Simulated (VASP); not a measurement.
# CsAuF3 (Pm-3m) in VASP: a series of runs, part 2 of 2

VASP 6.6.1.

## Step 3: Single point, PBEsol

This run uses another cell than the first one, of 18.04 Å³/atom, 1.029 times its volume.

INCAR

```
SYSTEM = CsAuF3
  ALGO = Normal
  EDIFF = 1E-6
  ENCUT = 520
  GGA = PS
  ISIF = 2
  ISMEAR = -1
  LASPH = .True.
  LCHARG = .False.
  LREAL = .False.
  LWAVE = .False.
  NBANDS = 28
  NELM = 60
  PREC = Accurate
  SIGMA = 0.1
```

KPOINTS

```
k-points
0
Gamma
  5 5 5
  0 0 0
```

POSCAR

```
CsAuF3
1.0
    4.4849858853      0.0000000000      0.0000000000
    0.0000000000      4.4849858853      0.0000000000
    0.0000000000      0.0000000000      4.4849858853
Cs Au F
1 1 3
Direct
    0.5000000000      0.5000000000      0.5000000000
    0.0000000000      0.0000000000      0.0000000000
    0.0000000000      0.0000000000      0.5000000000
    0.5000000000      0.0000000000      0.0000000000
    0.0000000000      0.5000000000      0.0000000000
```

Potentials or basis: VASP PAW PBE potentials, release 64 (Cs_sv, Au, F).

Launch:

```sh
$ cat potpaw_PBE.64/Cs_sv/POTCAR potpaw_PBE.64/Au/POTCAR potpaw_PBE.64/F/POTCAR > POTCAR
$ mpirun -np 1 vasp_std > vasp.out
```

OUTCAR:

```text
SYSTEM = CsAuF3
   EDIFF = 1E-6
   ENCUT = 520
   GGA = PS
   ISIF = 2
   ISMEAR = -1
   LASPH = .True.
   LREAL = .False.
   NELM = 60
   PREC = Accurate

 ion  position               nearest neighbor table
   1  0.500  0.500  0.500-
   2  0.000  0.000  0.000-   3 2.24   4 2.24   5 2.24   3 2.24   5 2.24   4 2.24
   3  0.000  0.000  0.500-   2 2.24   2 2.24
   4  0.500  0.000  0.000-   2 2.24   2 2.24
   5  0.000  0.500  0.000-   2 2.24   2 2.24

  LATTYP: Found a simple cubic cell.
 ALAT       =     4.4849858853

  Lattice vectors:

 A1 = (   4.4849858853,   0.0000000000,   0.0000000000)
 A2 = (   0.0000000000,   4.4849858853,   0.0000000000)
 A3 = (   0.0000000000,   0.0000000000,   4.4849858853)

Analysis of symmetry for initial positions (statically):
=====================================================================
 Subroutine PRICEL returns:
 Original cell was already a primitive cell.

 Routine SETGRP: Setting up the symmetry group for a
 simple cubic supercell.

 Subroutine GETGRP returns: Found 48 space group operations
[... 9 lines left out ...]

 Routine SETGRP: Setting up the symmetry group for a
 simple cubic supercell.

 Subroutine GETGRP returns: Found 48 space group operations
[... 11 lines left out ...]
                                     Primitive cell

  volume of cell :      90.2159

  direct lattice vectors                    reciprocal lattice vectors
     4.484985885  0.000000000  0.000000000     0.222966142  0.000000000  0.000000000
     0.000000000  4.484985885  0.000000000     0.000000000  0.222966142  0.000000000
     0.000000000  0.000000000  4.484985885     0.000000000  0.000000000  0.222966142

  length of vectors
     4.484985885  4.484985885  4.484985885     0.222966142  0.222966142  0.222966142

  position of ions in fractional coordinates (direct lattice)
     0.500000000  0.500000000  0.500000000
     0.000000000  0.000000000  0.000000000
     0.000000000  0.000000000  0.500000000
[... 84 lines left out ...]
   IALGO  =     38    algorithm
   IMIX   =      4    mixing-type and parameters
     AMIX     =   0.40;   BMIX     =  1.00
     AMIX_MAG =   1.60;   BMIX_MAG =  1.00
  volume/ion in A,a.u.               =      18.04       121.76
  Fermi-wavevector in a.u.,A,eV,Ry     =   1.258660  2.378522 21.554684  1.584225
  Thomas-Fermi vector in A             =   2.392258
   LORBIT       =      0    0 simple, 1 ext, 2 COOP (PROOUT), +10 PAW based schemes
   GGA     = PS    functional components
   LHFCALC =     F    Hartree Fock is set to
   AEXX    =    0.0000 exact exchange contribution
   IVDW    =     0    specifies the selected vdW correction
   LEPSILON=     F    determine dielectric tensor
   LRPA    =     F    only Hartree local field effects (RPA)
 non-spin polarized calculation
  energy-cutoff  :      520.00
  volume of cell :       90.22
 maximum number of plane-waves:      2469
 NGX is ok and might be reduce to    36
   NGX = 17   NGY = 17   NGZ = 17

 number of electron      41.0000012 magnetization

 Free energy of the ion-electron system (eV)
  ---------------------------------------------------
  ext. energy  EPLUGINS =         0.00000000
  ---------------------------------------------------
  free energy    TOTEN  =       -18.99457654 eV

  energy without entropy =      -18.95706867  energy(sigma->0) =      -18.97582261

 E-fermi :   1.5932     XC(G=0):  -9.8586

 val. band max:        1.5336096329   @ k =   0.4000   0.2000   0.2000
 cond. band min:       2.2697814258   @ k =   0.4000   0.4000   0.4000
 fundamental gap:      0.7361717929
 Fermi energy:         1.5932314948

 k-point     1 :       0.0000    0.0000    0.0000
  band No.  band energies     occupation
      1     -20.8617      2.00000
      2     -20.5314      2.00000
      3     -20.5314      2.00000
      4     -18.0253      2.00000
      5      -5.1588      2.00000
      6      -5.1588      2.00000
[... 299 lines left out ...]
     27      11.2114      0.00000
     28      11.7032      0.00000

------------------------ aborting loop because EDIFF is reached ----------------------------------------

  FORCE on cell =-STRESS in cart. coord.  units (eV):
  Direction    XX          YY          ZZ          XY          YZ          ZX
  --------------------------------------------------------------------------------------
  -------------------------------------------------------------------------------------
  Total       -0.6149941     -0.6149941     -0.6149941     -0.0000000      0.0000000     -0.0000000
  in kB      -10.9219024    -10.9219024    -10.9219024     -0.0000000      0.0000000     -0.0000000
  external PRESSURE =     -10.9219024 kB  Pullay stress =       0.0000000 kB

 VOLUME and BASIS-vectors are now :
 -----------------------------------------------------------------------------
  energy-cutoff  :      520.00
  volume of cell :       90.22
      direct lattice vectors                 reciprocal lattice vectors
     4.484985885  0.000000000  0.000000000     0.222966142  0.000000000  0.000000000
     0.000000000  4.484985885  0.000000000     0.000000000  0.222966142  0.000000000
     0.000000000  0.000000000  4.484985885     0.000000000  0.000000000  0.222966142

 POSITION                                       TOTAL-FORCE (eV/Angst)
 -----------------------------------------------------------------------------------
      2.24249      2.24249      2.24249         0.000000      0.000000      0.000000
      0.00000      0.00000      0.00000         0.000000      0.000000      0.000000
      0.00000      0.00000      2.24249         0.000000      0.000000      0.000000
      2.24249      0.00000      0.00000         0.000000      0.000000      0.000000
      0.00000      2.24249      0.00000         0.000000      0.000000      0.000000
 -----------------------------------------------------------------------------------
    total drift:                                0.000000      0.000000     -0.000000

  FREE ENERGIE OF THE ION-ELECTRON SYSTEM (eV)
  ---------------------------------------------------
  free  energy   TOTEN  =       -18.9945765443 eV

  energy  without entropy=      -18.9570686727  energy(sigma->0) =      -18.97582261
```

OSZICAR:

```text
N       E                     dE             d eps       ncg     rms          rms(c)
DAV:   1     0.279861003276E+03    0.27986E+03   -0.21363E+04   576   0.134E+03
DAV:   2    -0.397190783028E+01   -0.28383E+03   -0.27549E+03   664   0.308E+02
DAV:   3    -0.217349045646E+02   -0.17763E+02   -0.17643E+02   668   0.790E+01
DAV:   4    -0.218827458765E+02   -0.14784E+00   -0.14777E+00   604   0.782E+00
DAV:   5    -0.218837577964E+02   -0.10119E-02   -0.10119E-02   624   0.636E-01    0.133E+01
DAV:   6    -0.191136934094E+02    0.27701E+01   -0.10741E+01   576   0.283E+01    0.114E+01
DAV:   7    -0.190514259622E+02    0.62267E-01   -0.11731E+00   588   0.764E+00    0.767E+00
DAV:   8    -0.190210771484E+02    0.30349E-01   -0.43523E-01   596   0.491E+00    0.152E+00
DAV:   9    -0.189956503371E+02    0.25427E-01   -0.68151E-02   616   0.207E+00    0.429E-01
DAV:  10    -0.189944165426E+02    0.12338E-02   -0.13160E-02   596   0.780E-01    0.651E-02
DAV:  11    -0.189945418143E+02   -0.12527E-03   -0.20791E-04   612   0.969E-02    0.462E-02
DAV:  12    -0.189945758381E+02   -0.34024E-04   -0.50773E-05   580   0.557E-02    0.735E-03
DAV:  13    -0.189945765443E+02   -0.70625E-06   -0.37744E-06   656   0.122E-02
   1 F= -.18994577E+02 E0= -.18975823E+02  d E =-.375079E-01
```

stdout:

```text
POSCAR found type information on POSCAR CsAuF
 POSCAR found :  3 types and       5 ions
 scaLAPACK will be used
 -----------------------------------------------------------------------------
|                                                                             |
|                                                                             |
|     You enforced a specific xc type in the INCAR file but a different       |
|     I HOPE YOU KNOW WHAT YOU ARE DOING!                                     |
|                                                                             |
 -----------------------------------------------------------------------------

 LDA part: xc-table for (Slater+PW92), standard interpolation
 POSCAR, INCAR and KPOINTS ok, starting setup
 FFT: planning ... GRIDC
 FFT: planning ... GRID_SOFT
 FFT: planning ... GRID
 WAVECAR not read
 entering main loop
```

It took 23 s on 1 thread of Intel Xeon Platinum 8488C (Sapphire Rapids), shared host; peak memory 0.21 GiB.

Results:

```
Free energy : -18.9946 eV
Pressure    : -1.1 GPa
```

Caveat: the PAW data sets were made with another functional, which shifts forces and pressure a little; spin-orbit coupling is left out, which moves the levels of the heavy elements; an odd number of electrons without spin polarisation forces a metal; a magnetic or distorted state may lie lower.
